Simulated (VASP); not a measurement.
Set up this calculation in VASP 6.6.1, as the native input.

* Task: single point
* Functional: PBE
* Potentials or basis: VASP PAW PBE potentials, release 64 (Sc_sv, Si)
* Cutoff: 520 eV
* k mesh: 6 × 6 × 4
* Occupations: gaussian, width 0.1 eV
* Spin: no spin polarisation
* Dipole correction: no
* Further INCAR settings: ALGO = Normal; EDIFF = 1e-06; NBANDS = 16

The structure of ScSi2 lies in POSCAR:

```
ScSi2
1.0
    3.6599987106      0.0000000000      0.0000000000
   -1.8299993553      3.1696518612      0.0000000000
    0.0000000000      0.0000000000      3.8700000000
Sc Si
1 2
Direct
    0.0000000000      0.0000000000      0.0000000000
    0.3333333333      0.6666666667      0.5000000000
    0.6666666667      0.3333333333      0.5000000000
```

The input as run:

INCAR

```
ALGO = Normal ; EDIFF = 1E-6
ENCUT = 520 ; GGA = PE
ISIF = 2 ; ISMEAR = 0
LASPH = True ; LCHARG = False
LREAL = False ; LWAVE = False
NBANDS = 16 ; NELM = 80
PREC = Accurate ; SIGMA = 0.1
```

KPOINTS

```
k-points
0
Gamma
  6 6 4
```

Potentials or basis: VASP PAW PBE potentials, release 64 (Sc_sv, Si).

Command:

```sh
$ cat potpaw_PBE.64/Sc_sv/POTCAR potpaw_PBE.64/Si/POTCAR > POTCAR
$ mpirun -np 1 vasp_std > vasp.out
```

Results of the run:

| Item | Value |
| --- | --- |
| Pressure | 24.8 GPa |
| Band gap on the k mesh | none (metal or under the smearing width) |

Caveat: the k mesh is coarse (spacing up to 0.41 Å⁻¹), so the values aren't converged; so large a pressure means that the cell lies far from this level's equilibrium, or that cutoff or potentials fall short.

Wall time 15 s on 1 thread of Intel(R) Xeon(R) Platinum 8375C CPU @ 2.90GHz (Ice Lake), on a shared host, peak memory 0.16 GiB.
